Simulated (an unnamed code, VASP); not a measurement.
# SnTe: VASP beside the unnamed code

Wanted: the spread between two codes on one cell, functional and k mesh. The cell is taken from a series of runs on this material, whose earlier steps may have relaxed, scaled, displaced or heated it; both programs get it as it stands.

Main program and level: unnamed code; plane waves, with VASP 6.6.1 beside it; PBEsol.

## 1. Starting point

Symmetry: F-43m, No. 216, cubic system. Conventional cell: a = 7.083 Å, b = 7.083 Å, c = 7.083 Å, α = 90.00°, β = 90.00°, γ = 90.00°. Sn has 4 Te at 3.07 Å nearest. Te has 4 Sn at 3.07 Å nearest. Farther neighbours and most contacts between anions are not listed.

## 2. The unnamed code: zone-centre phonons, PBEsol

The unnamed code runs on its PAW soft_1 files.

Second derivatives magnify differences that forces hide, and they need a tight electronic threshold.

The input, input.yaml:

```yaml
crystal:
  lattice:
    - [0.0, 3.5416960247, 3.5416960247]
    - [3.5416960247, 0.0, 3.5416960247]
    - [3.5416960247, 3.5416960247, 0.0]
  atoms:
    - { symbol: Sn, position: [0.0, 0.0, 0.0] }
    - { symbol: Te, position: [0.75, 0.75, 0.75] }
kpoints:
  mp_grid: { grid: [12, 12, 12] }
hamiltonian:
  xc: pbesol
  pseudopotentials: { kind: paw, paw: { folder: soft_1 }, xc_functional: pbe }
scf:
  occupations: { method: methfessel_paxton, width: 0.2 }
output:
  eigenvalues: true
phonons:
  method: dfpt
  qmesh: [4, 4, 4]
  temperatures: { t_max: 1000, t_step: 50 }
  qpath:
    path:
      - [[0.0, 0.0, 0.0], [-0.5, -0.5, 0.0], [-0.375, -0.375, 0.25]]
      - [[-0.375, 0.0, 0.375], [0.0, 0.0, 0.0], [0.0, 0.0, 0.5], [-0.5, -0.25, 0.25], [-0.5, -0.5, 0.0]]
    npoints: 10
```

The run is started by

```bash
$ dft run input.yaml --threads 4 --pin off --max-ram 10240MiB --backend cpu --events-out ev --progress --plain --runs-dir out
```

Numbers of over 12 decimals in the logs are rounded to 6 here.

Output:

```text
Warning: phonons: the dynamical matrix that this run interpolates holds no multipole term above the dipole-dipole one, and a site of this crystal is no centre of inversion, so its interpolated transverse optical and acoustic branches and sound speeds can stay off near Gamma, and the density of states and the thermodynamics with them. What a run solves at a wave vector of phonons.qpoints, Gamma apart, where the deck admits one, is free of this, and under fd what a larger phonons.supercell samples
Engine: dft, x86_64-unknown-linux-gnu
Pseudopotentials: kind: paw
Pseudopotential: Sn, paw, valence charge 14, recommended cutoff 420 eV (normal), soft_1/Sn.paw
Pseudopotential: Te, paw, valence charge 16, recommended cutoff 420 eV (normal), soft_1/Te.paw
Functional definition: PBEsol
  exchange = pbesol_x
  correlation = pbesol_c
Crystal: 2 atoms, lattice volume = 88.851 Å³
Basis set: ecut = 420 eV, 1807 PW (Γ), exchange–correlation on 72×72×72 points (8 copies of the dense FFT grid, shifted against one another)
Bands: 19, of which v1, the nominal top of the filled ones, is band 15 counted from 1 (14 counted from 0)
Symmetry: 24 space group operations
k-points: 72 of 1728 (time reversal used)
Non-local potential: Sn, projectors of the file, l = 0: 2, l = 1: 2, l = 2: 2, l = 3: 1
Non-local potential: Te, projectors of the file, l = 0: 2, l = 1: 2, l = 2: 2, l = 3: 1
PAW form: soft (Blöchl's): semilocal exchange-correlation on the pseudo side does not see the compensation charge
PAW frozen core: Sn, regenerated for the run's functional, and the local potential with it (the file was generated under x = pbe(κ = 0.804, μ = 0.219515), c = pbe(β = 0.066725))
PAW frozen core: Te, regenerated for the run's functional, and the local potential with it (the file was generated under x = pbe(κ = 0.804, μ = 0.219515), c = pbe(β = 0.066725))
PAW one-centre angular grid: Sn, 590 points (default); XC on 64 Gauss nodes
PAW one-centre angular grid: Te, 590 points (default); XC on 64 Gauss nodes
Initial density: superposition of atomic densities (chi_scale 0.1, normalization cell, long waves kept (reshape's long-wave potential 0.00 eV rms))
Initial wavefunctions: pseudopotential atomic-orbital guess
Functional: x = pbesol(κ = 0.804, μ = 0.123457), c = pbesol(β = 0.046)
SCF iter   1: F=—  HF=-12851.340331 eV  |F-HF|=—  |Δ(HF+E_count)|=         —  Δρ=1.17e-2  dr2=2.21e-1  ethr=3.10e-3  ⟨swp⟩=6.8  Hψ=7310  notcnv=0
preconditioner: auto → Kerker (q_TF=auto, 2.277 Å⁻¹)  [metal: Δε(μ)=0.160 eV  Ē_g=8.044 eV  σ=0.200 eV  W_gap=0.49  n_scr=14 (ndim 8)  ℏωp=12.5 eV  f_vac=0.139  D(μ)=0.20/eV (n_scr^D=0)]
SCF iter   2: F=—  HF=-12851.312498 eV  |F-HF|=—  |Δ(HF+E_count)|=   2.78e-2  S|Δr|=    0.00e0  Δρ=7.86e-3  dr2=1.07e-1  ethr=7.36e-4  ⟨swp⟩=1.0  Hψ=1944  notcnv=0
SCF iter   3: F=—  HF=-12851.288902 eV  |F-HF|=—  |Δ(HF+E_count)|=   2.36e-2  S|Δr|=    0.00e0  Δρ=1.68e-3  dr2=5.69e-3  ethr=3.57e-4  ⟨swp⟩=2.0  Hψ=1521  notcnv=0
SCF iter   4: F=—  HF=-12851.291608 eV  |F-HF|=—  |Δ(HF+E_count)|=   2.71e-3  S|Δr|=    0.00e0  Δρ=9.42e-4  dr2=1.55e-3  ethr=1.90e-5  ⟨swp⟩=2.0  Hψ=2088  notcnv=0
SCF iter   5: F=—  HF=-12851.292505 eV  |F-HF|=—  |Δ(HF+E_count)|=   8.97e-4  S|Δr|=    0.00e0  Δρ=4.09e-4  dr2=4.07e-4  ethr=5.18e-6  ⟨swp⟩=2.0  Hψ=2028  notcnv=0
SCF iter   6: F=—  HF=-12851.293196 eV  |F-HF|=—  |Δ(HF+E_count)|=   6.91e-4  S|Δr|=    0.00e0  Δρ=1.49e-4  dr2=2.55e-5  ethr=1.36e-6  ⟨swp⟩=2.0  Hψ=1745  notcnv=0
SCF iter   7: F=—  HF=-12851.293285 eV  |F-HF|=—  |Δ(HF+E_count)|=   8.93e-5  S|Δr|=    0.00e0  Δρ=3.30e-5  dr2=1.79e-6  ethr=8.52e-8  ⟨swp⟩=2.0  Hψ=2109  notcnv=0
SCF iter   8: F=—  HF=-12851.293288 eV  |F-HF|=—  |Δ(HF+E_count)|=   2.24e-6  S|Δr|=    0.00e0  Δρ=1.38e-5  dr2=4.48e-7  ethr=5.97e-9  ⟨swp⟩=3.0  Hψ=2532  notcnv=0
SCF iter   9: F=—  HF=-12851.293289 eV  |F-HF|=—  |Δ(HF+E_count)|=   1.12e-6  S|Δr|=    0.00e0  Δρ=6.52e-6  dr2=1.01e-7  ethr=1.49e-9  ⟨swp⟩=2.4  Hψ=2024  notcnv=0
SCF iter  10: F=—  HF=-12851.293289 eV  |F-HF|=—  |Δ(HF+E_count)|=   8.21e-8  S|Δr|=    0.00e0  Δρ=2.93e-6  dr2=1.34e-8  ethr=3.36e-10  ⟨swp⟩=2.5  Hψ=2252  notcnv=0
SCF iter  11: F=—  HF=-12851.293289 eV  |F-HF|=—  |Δ(HF+E_count)|=   3.46e-8  S|Δr|=    0.00e0  Δρ=7.40e-7  dr2=5.49e-10  ethr=4.47e-11  ⟨swp⟩=2.0  Hψ=1755  notcnv=0
SCF iter  12: F=—  HF=-12851.293289 eV  |F-HF|=—  |Δ(HF+E_count)|=   3.03e-9  S|Δr|=    0.00e0  Δρ=1.40e-7  dr2=1.50e-11  ethr=1.83e-12  ⟨swp⟩=2.1  Hψ=1937  notcnv=0
SCF iter  13: F=-12851.293289 eV  HF=-12851.293289 eV  |F-HF|=0.00e0  |Δ(HF+E_count)|=  1.07e-10  S|Δr|=    0.00e0  Δρ=3.52e-8  dr2=9.24e-13  ethr=1.00e-12  ⟨swp⟩=8.1  Hψ=7294  notcnv=0
SCF 1 converged in 13 iterations: F = -12851.293289 eV  dr2 = 9.24e-13
  greatest PAW one-centre occupation: 0.998 electrons in one spin orbital (limit 2), on the Te atom at site 1 (counted from 0), in its partial waves of l = 2
Initial density: read from a saved state, or passed on in memory by an earlier SCF of this step, an earlier step, the calling program or the single point that the run made first
iter 1 solved again at ethr=2.70e-7 eV; its pass at ethr=3.10e-3 eV (dr2=8.11e-5 eV) is discarded
[...]
SCF 2 converged in 6 iterations: F = -12851.293289 eV  dr2 = 6.72e-12
phonons: the bands overlap, so this run is a metal and interpolates without the dipole-dipole term. If the crystal is really an insulator or semiconductor, its LO-TO splitting is missing
NSCF: frozen V_eff on 72 k-points
WARN: eigensolver did not converge in 28 slots of this pass, the one above among them; of largest residual over every band (k=15): 1 band(s) unlocked (lowest unlocked band 18, counted from 0; max residual 5.39e-4 eV among the unlocked bands, 5.39e-4 eV over every band); of lowest unlocked band (k=4): band 18
NSCF: frozen V_eff on 163 k-points
DFPT response loops at q = (0, 0, 0) (fractional): preconditioner auto → none (partly filled bands, converged f_vac=0.182); β = 0.50; Broyden in place of MSR1
NSCF: frozen V_eff on 1872 k-points
DFPT response loops at q = (0, 0, 0.25) (fractional): mixed as the last ones told, above
NSCF: frozen V_eff on 952 k-points
DFPT response loops at q = (0, 0, -0.5) (fractional): mixed as the last ones told, above
NSCF: frozen V_eff on 1020 k-points
DFPT response loops at q = (0, 0.25, 0.25) (fractional): mixed as the last ones told, above
NSCF: frozen V_eff on 3456 k-points
DFPT response loops at q = (0, 0.25, -0.5) (fractional): mixed as the last ones told, above
NSCF: frozen V_eff on 1872 k-points
DFPT response loops at q = (0, 0.25, -0.25) (fractional): mixed as the last ones told, above
NSCF: frozen V_eff on 560 k-points
DFPT response loops at q = (0, -0.5, -0.5) (fractional): mixed as the last ones told, above
NSCF: frozen V_eff on 1020 k-points
DFPT response loops at q = (0.25, -0.5, -0.25) (fractional): mixed as the last ones told, above
SCF converged after 13 iterations
Stability not checked: this state was not tested for a lower state beside it, because cold or Methfessel-Paxton smearing, or corrected tetrahedra, fill the levels in a way that the test cannot read (fill_not_monotonic; see scf.lower_state_search)
Free energy (F): -12851.293289 eV
Harris-Foulkes:  -12851.293289 eV  (|F-HF|=0.00e0)
Internal energy: -12851.294295 eV  (E = F + TS)
E sigma→0 (E₀):  -12851.293541 eV
Entropy (-TS):   0.001006 eV (0.503 meV/atom)
Fermi energy:    5.502435 eV
--- Per-component energies (eV) ---
  E_band       = -470.804284
  E_kinetic    = 338.232066
  E_local      = -3475.636064  (includes V_loc(G=0)·N_el)
  E_nonlocal   = 215.512176
  E_hartree    = 1674.454670
  E_xc         = -245.267321
  E_vxc        = -180.741757  (∫ρ·V_xc dr)
  E_paw        = -8887.655921  (= ΣΔE_a)
  E_vpaw       = -717.080414  (= ΣTr[D̂ρ^β])
  E_aug_tail   = 0.000374  (compensation charges beyond the density's cutoff)
  E_ewald      = -2471.593926
  E_core_change = 0.659651  (= ΣΔE_core)
  E_smearing   = 0.001006  (= −TS)
  E_closure    = 0.000000  (closes the sum)
  Σ components = -12851.293289   (vs F -12851.293289, Δ=0.00e0)
--- Band table (eV; the first three rows and the last of 72) ---
  k-point 0: bands = [... 11 lower, 0.4236, 3.4150, 3.4150, 3.4150, 6.4332, 6.4332, 6.4332, 9.4417]
  k-point 1: bands = [... 11 lower, 0.2390, 3.3644, 3.3644, 3.4805, 6.4767, 6.5163, 6.5163, 9.6924]
  k-point 2: bands = [... 11 lower, -0.2078, 3.2384, 3.2384, 3.5609, 6.7137, 6.7236, 6.7236, 10.2786]
  k-point 71: bands = [... 11 lower, -2.0572, 1.8257, 1.9215, 5.5871, 6.8575, 7.6497, 8.5970, 10.8416]
--- Phonons (Γ-DFPT): 2 representative perturbations + reference (Σ response iterations 6) ---
  ASR residual: 4.931e-5 → 0.000e0 eV/Å²; symmetrization residual: 2.587e-5 eV/Å²
  ASR residual per site (eV/Å²): 4.93e-5 2.55e-5
  Γ frequencies (cm⁻¹): 0.00 0.00 0.00 108.38 108.38 108.38
--- Phonons (arbitrary-q DFPT): 8 irreducible q on the 4×4×4 mesh ---
  q = [0.0000, 0.0000, 0.0000] (star 1, of the zone-centre solve; hermiticity 1.95e-5, symmetrization 1.38e-11): -0.00 -0.00 0.00 108.38 108.38 108.38
  q = [0.0000, 0.0000, 0.2500] (star 8, 2 solved perturbations on 936 of 1728 k-point pairs; hermiticity 9.84e-6, symmetrization 7.88e-12): -15.30 -15.30 33.68 106.62 106.62 118.69
  q = [0.0000, 0.0000, -0.5000] (star 4, 2 solved perturbations on 476 of 1728 k-point pairs; hermiticity 4.20e-6, symmetrization 6.20e-12): -14.69 -14.69 60.33 105.47 105.47 116.39
  q = [0.0000, 0.2500, 0.2500] (star 6, 4 solved perturbations in 1608 linear systems a pass and spin channel, the states on 510 of 1728 k-point pairs; hermiticity 1.43e-5, symmetrization 2.29e-12): -34.68 -34.68 53.75 97.67 97.67 116.30
  q = [0.0000, 0.2500, -0.5000] (star 24, 4 solved perturbations in 5328 linear systems a pass and spin channel, the states on 1728 of 1728 k-point pairs; hermiticity 8.34e-6, symmetrization 6.85e-12): -25.90 -25.65 74.63 94.08 94.79 110.19
  q = [0.0000, 0.2500, -0.2500] (star 12, 4 solved perturbations in 2892 linear systems a pass and spin channel, the states on 936 of 1728 k-point pairs; hermiticity 1.89e-5, symmetrization 1.07e-11): -33.22 -14.71 60.86 98.77 102.70 111.70
  q = [0.0000, -0.5000, -0.5000] (star 3, 4 solved perturbations in 886 linear systems a pass and spin channel, the states on 280 of 1728 k-point pairs; hermiticity 5.76e-6, symmetrization 3.66e-12): -36.09 -36.09 79.35 79.35 88.64 90.47
  q = [0.2500, -0.5000, -0.2500] (star 6, 4 solved perturbations in 1544 linear systems a pass and spin channel, the states on 510 of 1728 k-point pairs; hermiticity 3.69e-6, symmetrization 7.21e-12): -35.58 -8.29 83.35 88.86 91.38 101.37
  sum rule: each row above includes the acoustic sum rule's correction from the zone centre's row sums; it moved no ω² by more than (0.34 cm⁻¹)²
  mesh force constants: q→R imaginary residual 4.57e-18; ASR residual 4.931e-5 → 0.000e0 eV/Å²; symmetrization residual 8.882e-16 eV/Å²
  interpolated dispersion: 62 rows × 6 modes
  density of states and harmonic sums: on the 16×16×16 q-mesh, interpolated from the force constants of a 4×4×4 supercell (no non-analytic term)
  largest difference from the sums on the solved wave vectors: F 4.28e-3 eV, S 5.61e-6 and C_V 1.33e-6 eV/K
  zero-point energy: 0.022943 eV/cell   skipped modes (ω ≤ 0): 291, of them read as no rigid motion or as one in doubt: 288 (2.000e0 modes/cell left out, lowest -37.22 cm⁻¹)   left out of the sums: 3.33e-1 of the cell's modes: C_V's classical limit lies that fraction below 3 k_B per atom; for a crystal, a wire or a layer, F and S can be off by more, and a phonons.interpolated_qmesh denser along its periods is the remedy for the sampling
```

The job ended after 7.4 min (4 threads of Intel Xeon 6975P-C (Granite Rapids), shared host; peak memory 6 GiB).

[end of part 1 of 2]

[Lines on the potential files, build, host, timing and source positions are cut from VASP's logs without a mark.]

[Logs are printed without paths, hosts, clocks, repeated set-up lines and the standing remarks that a program may print on its own settings, such as how far it seeks lower states.]

[Hosts, paths, dates, database ids (printed as entryN), source tags and the programs' standing remarks are cut or masked in the printed files.]

[VASP runs that did not converge can be left out without a line of their own.]
